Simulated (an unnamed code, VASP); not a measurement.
# MoP: VASP beside the unnamed code

Wanted: the spread between two codes on one cell, functional and k mesh. The cell is taken from a series of VASP runs on this material, whose earlier steps may have relaxed, scaled or displaced it; both programs get it as it stands.

Program: the unnamed code. Level of theory: plane waves, with VASP 6.6.1 beside it; single point at PBEsol and band structure at PBEsol, spin-orbit coupling. Results are calculated unless marked as measured.

**1. Starting point**

Symmetry: P-6m2, No. 187, hexagonal system. Conventional cell: a = 3.199 Å, b = 3.199 Å, c = 3.182 Å, α = 90.00°, β = 90.00°, γ = 120.00°. Nearest to Mo lie 6 P at 2.44 Å. P has 6 Mo at 2.44 Å nearest. Farther neighbours are not listed.

Structure file:

```cif
data_structure
_symmetry_space_group_name_H-M 'P 1'
_symmetry_Int_Tables_number 1
_cell_length_a 3.1992
_cell_length_b 3.1992
_cell_length_c 3.1824
_cell_angle_alpha 90.000
_cell_angle_beta 90.000
_cell_angle_gamma 120.000
_cell_volume 28.21
loop_
_atom_site_label
_atom_site_type_symbol
_atom_site_fract_x
_atom_site_fract_y
_atom_site_fract_z
_atom_site_occupancy
Mo1 Mo 0.00000 0.00000 0.00000 1
P2 P 0.33333 0.66667 0.50000 1
```

**2. The unnamed code: single point, PBEsol**

The unnamed code runs on its default PAW (the set named soft_2) files.

With cell and atoms fixed, the geometry can't cause a difference; cores, projectors, grids and the points listed under the comparison can.

input.yaml reads:

```yaml
crystal:
  lattice:
    - [3.1992169791, 0.0, 0.0]
    - [-1.5996084895, 2.7706031761, 0.0]
    - [0.0, 0.0, 3.1824199546]
  atoms:
    - { symbol: Mo, position: [0.0, 0.0, 0.0] }
    - { symbol: P, position: [0.3333333333, 0.6666666667, 0.5] }
hamiltonian:
  xc: pbesol
  pseudopotentials: { kind: paw }
kpoints:
  mp_grid: { grid: [12, 12, 10] }
scf:
  occupations: { method: tetrahedron }
output:
  forces: true
  stress: true
```

Run with:

```bash
$ dft run input.yaml --threads 2 --pin off --max-ram 4608MiB --backend cpu --events-out ev --progress --plain --runs-dir out
```

Numbers of over 12 decimals in the logs are rounded to 6 here.

The program printed:

```text
Warning: output.forces, output.stress, relax.cell or npt_langevin: where a Kohn–Sham band that disperses or a degenerate level is filled in part under the method tetrahedron, the forces or the stress that this run publishes need not agree with its energy (scf.occupations.method in the input reference, under Limitations); prefer a smearing scheme for the forces or the stress
Engine: dft, aarch64-unknown-linux-gnu
Pseudopotentials: kind: paw
Pseudopotential: Mo, paw, valence charge 14, recommended cutoff 420 eV (normal), Mo.paw
Pseudopotential: P, paw, valence charge 5, recommended cutoff 420 eV (normal), P.paw
Functional definition: PBEsol
  exchange = pbesol_x
  correlation = pbesol_c
Crystal: 2 atoms, lattice volume = 28.208 Å³
Basis set: ecut = 420 eV, 551 PW (Γ), exchange–correlation on 48×48×48 points (8 copies of the dense FFT grid, shifted against one another)
Bands: 14, of which v1, the nominal top of the filled ones, is band 10 counted from 1 (9 counted from 0)
Symmetry: 12 space group operations
Space group: P-6m2 (ITA 187), of the structure as read, at distance tolerance 3.0e-5 Å
k-points: 114 of 1440 (time reversal used)
Non-local potential: Mo, projectors of the file, l = 0: 3, l = 1: 2, l = 2: 2, l = 3: 1
Non-local potential: P, projectors of the file, l = 0: 2, l = 1: 2, l = 2: 2
PAW form: soft (Blöchl's): semilocal exchange-correlation on the pseudo side does not see the compensation charge
PAW frozen core: Mo, regenerated for the run's functional, and the local potential with it (the file was generated under x = pbe(κ = 0.804, μ = 0.219515), c = pbe(β = 0.066725))
PAW frozen core: P, regenerated for the run's functional, and the local potential with it (the file was generated under x = pbe(κ = 0.804, μ = 0.219515), c = pbe(β = 0.066725))
PAW one-centre angular grid: Mo, 590 points (default); XC on 64 Gauss nodes
PAW one-centre angular grid: P, 110 points (default); XC on 64 Gauss nodes
Initial density: superposition of atomic densities (neutral atoms: chi_scale 0, normalization atom), corrected by the library's trained network
Initial wavefunctions: pseudopotential atomic-orbital guess
Functional: x = pbesol(κ = 0.804, μ = 0.123457), c = pbesol(β = 0.046)
SCF iter   1: F=—  HF=-5639.036611 eV  |F-HF|=—  |Δ(HF+E_count)|=         —  Δρ=7.46e-3  dr2=6.41e-3  ethr=1.77e-3  ⟨swp⟩=6.0  Hψ=9808  notcnv=0
preconditioner: auto → none  [metal: no gap  n_scr=8 (ndim 8)  ℏωp=23.2 eV  f_vac=0.000  sad-step TF]
SCF iter   2: F=—  HF=-5639.036340 eV  |F-HF|=—  |Δ(HF+E_count)|=   2.70e-4  Δρ=4.27e-3  dr2=2.17e-3  ethr=3.37e-5  ⟨swp⟩=2.0  Hψ=2930  notcnv=0  defer=12
SCF iter   3: F=—  HF=-5639.036589 eV  |F-HF|=—  |Δ(HF+E_count)|=   2.49e-4  Δρ=1.02e-3  dr2=4.73e-4  ethr=1.14e-5  ⟨swp⟩=2.0  Hψ=2673  notcnv=0  defer=25
SCF iter   4: F=—  HF=-5639.036449 eV  |F-HF|=—  |Δ(HF+E_count)|=   1.40e-4  Δρ=3.27e-4  dr2=3.47e-5  ethr=2.49e-6  ⟨swp⟩=2.2  Hψ=2676  notcnv=0  defer=25
SCF iter   5: F=—  HF=-5639.036442 eV  |F-HF|=—  |Δ(HF+E_count)|=   7.84e-6  Δρ=4.72e-5  dr2=4.32e-7  ethr=1.83e-7  ⟨swp⟩=2.5  Hψ=2710  notcnv=0  defer=25
SCF iter   6: F=-5639.036442 eV  HF=-5639.036442 eV  |F-HF|=5.38e-9  |Δ(HF+E_count)|=   6.94e-7  Δρ=9.83e-6  dr2=1.10e-8  ethr=5.26e-10  ⟨swp⟩=4.5  Hψ=5582  notcnv=0
SCF 1 converged in 6 iterations: F = -5639.036442 eV  dr2 = 1.10e-8
  greatest PAW one-centre occupation: 0.999 electrons in one spin orbital (limit 2), on the Mo atom at site 0 (counted from 0), in its partial waves of l = 0
SCF converged after 6 iterations
Stability not checked: this state was not tested for a lower state beside it, because cold or Methfessel-Paxton smearing, or corrected tetrahedra, fill the levels in a way that the test cannot read (fill_not_monotonic; see scf.lower_state_search)
Free energy (F): -5639.036442 eV
Harris-Foulkes:  -5639.036442 eV  (|F-HF|=5.38e-9)
Internal energy: -5639.036415 eV  (E = F + TS)
E sigma→0 (E₀):  -5639.036442 eV
Entropy (-TS):   -0.000027 eV (-0.014 meV/atom)
Fermi energy:    17.509518 eV
--- Per-component energies (eV) ---
  E_band       = -57.741971
  E_kinetic    = 518.373860
  E_local      = -1014.136870  (includes V_loc(G=0)·N_el)
  E_nonlocal   = 178.516100
  E_hartree    = 352.911456
  E_xc         = -246.442908
  E_vxc        = -293.172839  (∫ρ·V_xc dr)
  E_paw        = -3698.277342  (= ΣΔE_a)
  E_vpaw       = -153.144161  (= ΣTr[D̂ρ^β])
  E_aug_tail   = 0.000045  (compensation charges beyond the density's cutoff)
  E_ewald      = -1730.236151
  E_core_change = 0.255395  (= ΣΔE_core)
  E_smearing   = -0.000027  (= −TS)
  E_closure    = 0.000000  (closes the sum)
  Σ components = -5639.036442   (vs F -5639.036442, Δ=0.00e0)
--- Forces (eV/Å), atoms counted from 1 ---
  atom   1  Mo     0.00000000     0.00000000     0.00000000
  atom   2  P      0.00000000     0.00000000     0.00000000
  max |Σ_I F_I| component: 2.22e-16 eV/Å
--- Stress (GPa, compression-positive) ---
        0.595426      -0.000000       0.000000
       -0.000000       0.595426      -0.000000
        0.000000      -0.000000      -0.683094
  P = ⅓ Tr σ = 0.1693 GPa (1.693 kbar)
--- Band table (eV; the first three rows and the last of 114) ---
  k-point 0: bands = [... 6 lower, 14.1833, 14.1833, 16.7852, 17.8069, 17.8069, 21.7444, 21.7444, 23.1073]
  k-point 1: bands = [... 6 lower, 14.2601, 14.2601, 16.7191, 17.4035, 17.4035, 22.0499, 22.0499, 23.2388]
  k-point 2: bands = [... 6 lower, 14.4685, 14.4685, 16.6382, 16.6382, 16.8865, 22.1374, 22.1374, 23.5982]
  k-point 113: bands = [... 6 lower, 11.7597, 14.2517, 16.1366, 19.0919, 20.9727, 21.7878, 21.8770, 22.5798]
```

The job ended after 2.3 s (2 threads of Arm Neoverse V1, shared host; peak memory 0.33 GiB; 4.5 s of CPU time).

The column dr2 measures how far the density is from self-consistency, as an energy; F and HF (Harris–Foulkes) agree once it is small.

The run ends at a pressure of 0.17 GPa.

**3. VASP: single point, PBEsol**

The same cell, functional, mesh and smearing now go to VASP, with its own data sets and cutoff.

Lines of VASP's logs that name or quote its potential files are left out.

INCAR reads:

```
SYSTEM = MoP
PREC = Accurate
ENCUT = 400
EDIFF = 1E-06
NELM = 100
ISMEAR = -5
SIGMA = 0.05
LREAL = .FALSE.
ALGO = Normal
GGA = PS
NBANDS = 21
LASPH = .TRUE.
LORBIT = 11
LWAVE = .FALSE.
LCHARG = .FALSE.
KPAR = 2
NEDOS = 2001
```

POSCAR reads:

```
MoP
1.0
    3.1992169791      0.0000000000      0.0000000000
   -1.5996084895      2.7706031761      0.0000000000
    0.0000000000      0.0000000000      3.1824199546
Mo P
1 1
Direct
    0.0000000000      0.0000000000      0.0000000000
    0.3333333333      0.6666666667      0.5000000000
```

KPOINTS reads:

```
Automatic mesh
0
Gamma
12 12 10
0 0 0
```

Potentials, in the order of the species: Mo_sv and P (PBE family, release 64).

Run with:

```bash
$ mpirun -np 2 vasp_std
```

The program printed:

```text
[banner, memory and clock lines left out]
running    2 mpi-ranks, on    1 nodes
 distrk:  each k-point on    1 cores,    2 groups
 distr:  one band on    1 cores,    1 groups

 POSCAR found type information on POSCAR MoP
 POSCAR found :  2 types and       2 ions
|                                                                             |
|               ----> ADVICE to this user running VASP <----                  |
|                                                                             |
|     You enforced a specific xc type in the INCAR file but a different       |
|     [... a line on the potential file left out ...]
|     I HOPE YOU KNOW WHAT YOU ARE DOING!                                     |
|                                                                             |

 LDA part: xc-table for (Slater+PW92), standard interpolation
 POSCAR, INCAR and KPOINTS ok, starting setup
 FFT: planning ... GRIDC
 FFT: planning ... GRID_SOFT
 FFT: planning ... GRID
 WAVECAR not read
 entering main loop
       N       E                     dE             d eps       ncg     rms          rms(c)
DAV:   1     0.102812901108E+03    0.10281E+03   -0.81060E+03  4841   0.712E+02
DAV:   2    -0.178132287053E+02   -0.12063E+03   -0.11698E+03  5566   0.237E+02
DAV:   3    -0.200896275793E+02   -0.22764E+01   -0.22623E+01  5718   0.305E+01
DAV:   4    -0.200969703516E+02   -0.73428E-02   -0.73437E-02  5198   0.210E+00
DAV:   5    -0.200970085315E+02   -0.38180E-04   -0.38187E-04  5708   0.143E-01    0.235E+01
DAV:   6    -0.191091761738E+02    0.98783E+00   -0.22824E+00  5218   0.123E+01    0.579E+00
DAV:   7    -0.190646530716E+02    0.44523E-01   -0.12635E-01  5123   0.253E+00    0.406E+00
DAV:   8    -0.190493881897E+02    0.15265E-01   -0.23099E-02  5413   0.957E-01    0.305E-01
DAV:   9    -0.190493032795E+02    0.84910E-04   -0.65268E-04  5378   0.189E-01    0.196E-01
DAV:  10    -0.190492984683E+02    0.48112E-05   -0.13345E-04  5550   0.919E-02    0.260E-02
DAV:  11    -0.190492938417E+02    0.46266E-05   -0.99570E-06  5348   0.206E-02    0.153E-02
DAV:  12    -0.190492932184E+02    0.62329E-06   -0.28463E-07  3149   0.360E-03
   1 F= -.19049293E+02 E0= -.19049293E+02  d E =0.000000E+00
|                                                                             |
|           W    W    AA    RRRRR   N    N  II  N    N   GGGG   !!!           |
|           W    W   A  A   R    R  NN   N  II  NN   N  G    G  !!!           |
|           W    W  A    A  R    R  N N  N  II  N N  N  G       !!!           |
|           W WW W  AAAAAA  RRRRR   N  N N  II  N  N N  G  GGG   !            |
|           WW  WW  A    A  R   R   N   NN  II  N   NN  G    G                |
|           W    W  A    A  R    R  N    N  II  N    N   GGGG   !!!           |
|                                                                             |
|     Tetrahedron method does not include variations of the Fermi             |
|     occupations, so forces and stress will be inaccurate. We suggest        |
|     using a different smearing scheme ISMEAR = 1 or 2 for metals in         |
|     relaxations.                                                            |
|                                                                             |
```

Hardware: 2 MPI ranks of Intel Xeon 6975P-C (Granite Rapids), shared host.

Parts of OUTCAR (step 3):

```text
ion  position               nearest neighbor table
   1  0.000  0.000  0.000-   2 2.44   2 2.44   2 2.44   2 2.44   2 2.44   2 2.44
   2  0.333  0.667  0.500-   1 2.44   1 2.44   1 2.44   1 2.44   1 2.44   1 2.44

  LATTYP: Found a hexagonal cell.
 ALAT       =     3.1992169791
 C/A-ratio  =     0.9947496451

 Subroutine GETGRP returns: Found 12 space group operations
 (whereof 12 operations were pure point group operations)

The static configuration has the point symmetry D_3h.

 Found    114 irreducible k-points:

   k-points           NKPTS =    114   k-points in BZ     NKDIM =    114   number of bands    NBANDS=     21

   dimension x,y,z NGX =    24 NGY =   24 NGZ =   24
   dimension x,y,z NGXF=    48 NGYF=   48 NGZF=   48

   ENCUT  =  400.0 eV  29.40 Ry    5.42 a.u.   5.22  5.22  5.19*2*pi/ulx,y,z

   NELECT =      19.0000    total number of electrons

 k-points in reciprocal lattice and weights: Automatic mesh
   0.00000000  0.00000000  0.00000000       0.001
   0.08333333  0.00000000  0.00000000       0.004
   0.16666667  0.00000000  0.00000000       0.004
   0.25000000  0.00000000  0.00000000       0.004
   0.33333333  0.00000000  0.00000000       0.004
   0.41666667 -0.00000000  0.00000000       0.004
   0.50000000  0.00000000  0.00000000       0.002
   0.08333333  0.08333333  0.00000000       0.004
   0.16666667  0.08333333  0.00000000       0.008
[...]
0.33333333  0.25000000  0.50000000       0.008
   0.33333333  0.33333333  0.50000000       0.001

 average (electrostatic) potential at core
       1 -69.4834       2 -77.0081

 E-fermi :  12.0883

 k-point     1 :       0.0000    0.0000    0.0000
  band No.  band energies     occupation
    ...
      5      -1.9525      2.00000
      6       7.7644      2.00000
      7       8.7561      2.00000
      8       8.7561      2.00000
      9      11.3607      2.00000
     10      12.3861     -0.16447
     11      12.3861      0.00725
     12      16.3267      0.00000
     13      16.3267      0.00000
     14      17.7003      0.00000
    ...

 k-point     2 :       0.0833    0.0000    0.0000
  band No.  band energies     occupation
    ...
      5      -1.8206      2.00000
      6       7.7151      2.00000
      7       8.6208      2.00000
      8       8.8708      2.00000
      9      10.6750      2.00000
     10      12.3316      0.02124
     11      13.1714     -0.00360
     12      15.7682      0.00000
     13      16.0667      0.00000
     14      18.1607      0.00000
    ...

 k-point     3 :       0.1667    0.0000    0.0000
  band No.  band energies     occupation
    ...
      6       7.3060      2.00000
      7       8.5710      2.00000
      8       9.1978      2.00000
      9       9.7875      2.00000
     10      12.1873      1.08015
     11      14.3261      0.00000
     12      14.7054      0.00000
     13      15.4946      0.00000
     14      19.0343      0.00000
     15      20.7922      0.00000
    ...

  Total        0.0796441      0.0796441     -0.1313356      0.0000000      0.0000000      0.0000000
  in kB        4.5236492      4.5236492     -7.4596324      0.0000000      0.0000000      0.0000000
  external PRESSURE =       0.5292220 kB  Pullay stress =       0.0000000 kB

  energy-cutoff  :      400.00
  volume of cell :       28.21
      direct lattice vectors                 reciprocal lattice vectors
     3.199216979  0.000000000  0.000000000     0.312576486  0.180466118  0.000000000
    -1.599608490  2.770603176  0.000000000     0.000000000  0.360932236  0.000000000
     0.000000000  0.000000000  3.182419955     0.000000000  0.000000000  0.314226285

 POSITION                                       TOTAL-FORCE (eV/Angst)
 -----------------------------------------------------------------------------------
      0.00000      0.00000      0.00000         0.000000     -0.000000      0.000000
     -0.00000      1.84707      1.59121         0.000000      0.000000      0.000000
 -----------------------------------------------------------------------------------
    total drift:                                0.000000     -0.000000      0.000000

  FREE ENERGIE OF THE ION-ELECTRON SYSTEM (eV)
  ---------------------------------------------------
  free  energy   TOTEN  =       -19.0492932184 eV

  energy  without entropy=      -19.0492932184  energy(sigma->0) =      -19.04929322

 total charge
# of ion       s       p       d       tot
------------------------------------------
    1        2.279   6.201   4.164  12.645
    2        1.010   1.511   0.000   2.522
--------------------------------------------------
tot          3.290   7.713   4.164  15.167

[... 3 further parts left out ...]
```

This run has no spin polarisation. Its electron count is odd, so without a moment it is a metal by construction. With tetrahedra the forces and stress of a metal are not exact derivatives of the energy.

**4. Comparison**

Known differences besides the potentials themselves: the cutoff is 420 eV in the unnamed code and 400 eV in VASP; the unnamed code makes its cores anew for this functional, VASP keeps those of its PBE data sets. Total energies have different zeros and are not compared.

Compared:

```tsv
quantity	unnamed code	VASP	difference
pressure (GPa)	0.17	0.05	+0.12
```

The unnamed code's pressure holds a Pulay correction of 0.04 GPa; VASP's holds none.

**5. The unnamed code: band structure, PBEsol, spin-orbit coupling**

A single point gives forces, pressure and levels at one fixed geometry, so differences don't come from the geometry; what else differs is listed under the comparison.

The cell is taken from a series of VASP runs on this material, whose earlier steps may have relaxed, scaled or displaced it; both programs get it as it stands.

input.yaml reads:

```yaml
crystal:
  lattice:
    - [3.1992169791, 0.0, 0.0]
    - [-1.5996084895, 2.7706031761, 0.0]
    - [0.0, 0.0, 3.1824199546]
  atoms:
    - { symbol: Mo, position: [0.0, 0.0, 0.0] }
    - { symbol: P, position: [0.3333333333, 0.6666666667, 0.5] }
hamiltonian:
  xc: pbesol
  pseudopotentials: { kind: paw_fr }
magnetization:
  noncollinear: true
  spin_orbit: true
kpoints:
  mp_grid: { grid: [7, 7, 6] }
  band_path:
    path:
      - [0.0, 0.0, 0.0]
      - [0.13333, 0.0, 0.0]
      - [0.3, 0.0, 0.0]
      - [0.46667, 0.0, 0.0]
      - [0.46667, 0.06667, 0.0]
      - [0.41111, 0.17778, 0.0]
      - [0.35556, 0.28889, 0.0]
      - [0.28889, 0.28889, 0.0]
      - [0.17778, 0.17778, 0.0]
      - [0.06667, 0.06667, 0.0]
      - [0.0, 0.0, 0.03333]
      - [0.0, 0.0, 0.2]
      - [0.0, 0.0, 0.36667]
      - [0.0, 0.0, 0.5]
      - [0.16667, 0.0, 0.5]
      - [0.3, 0.0, 0.5]
      - [0.46667, 0.0, 0.5]
      - [0.46667, 0.06667, 0.5]
      - [0.41111, 0.17778, 0.5]
      - [0.35556, 0.28889, 0.5]
      - [0.28889, 0.28889, 0.5]
      - [0.17778, 0.17778, 0.5]
      - [0.06667, 0.06667, 0.5]
      - [0.5, 0.0, 0.46667]
      - [0.5, 0.0, 0.3]
      - [0.5, 0.0, 0.13333]
      - [0.33333, 0.33333, 0.0]
      - [0.33333, 0.33333, 0.16667]
      - [0.33333, 0.33333, 0.33333]
      - [0.33333, 0.33333, 0.5]
    npoints: 1
scf:
  occupations: { method: gaussian, width: 0.05 }
  n_extra_bands: 14
output:
  forces: true
  stress: true
  eigenvalues: true
```

Run with:

```bash
$ dft run input.yaml --threads 2 --pin off --max-ram 4608MiB --backend cpu --events-out ev --progress --plain --runs-dir out
```

The program printed:

```text
[...]
non-collinear run that drives no moment, with spin-orbit: no starting moment large enough to seed its density (crystal.atoms[].spin), no starting occupations that ask for one, no magnetisation constraint and no magnetic field, so the semilocal B_xc is pinned to zero
Crystal: 2 atoms, lattice volume = 28.208 Å³
[...]
k-point 1: bands = [... 15 lower, 14.4274, 16.7315, 16.7315, 16.8805, 16.9029, 16.9029, 16.9746, 22.1614, ... 10 higher]
  k-point 2: bands = [... 15 lower, 14.8247, 15.7966, 15.9082, 15.9082, 15.9434, 17.8340, 17.8340, 21.2429, ... 10 higher]
  k-point 31: bands = [... 15 lower, 14.1813, 15.9455, 15.9843, 19.1960, 19.1966, 20.7129, 20.8121, 20.8455, ... 10 higher]
[key lines of the parts left out:]
SCF converged after 7 iterations
Magnetization: |M| = 0.0000 μB,  M = (+0.0000, +0.0000, +0.0000) μB
Free energy (F): -5640.193847 eV
Fermi energy:    17.432569 eV
P = ⅓ Tr σ = 0.1226 GPa (1.226 kbar)
```

Wall time 7 s (2 threads); peak memory 0.4 GiB.

(Part 1 of 2 ends here.)

[Lines on the potential files, build, host, timing and source positions are cut from VASP's logs without a mark.]

[Logs are printed without paths, hosts, clocks, repeated set-up lines and the standing remarks that a program may print on its own settings, such as how far it seeks lower states.]

[Hosts, paths, dates, database ids (printed as entryN), source tags and the programs' standing remarks are cut or masked in the printed files.]
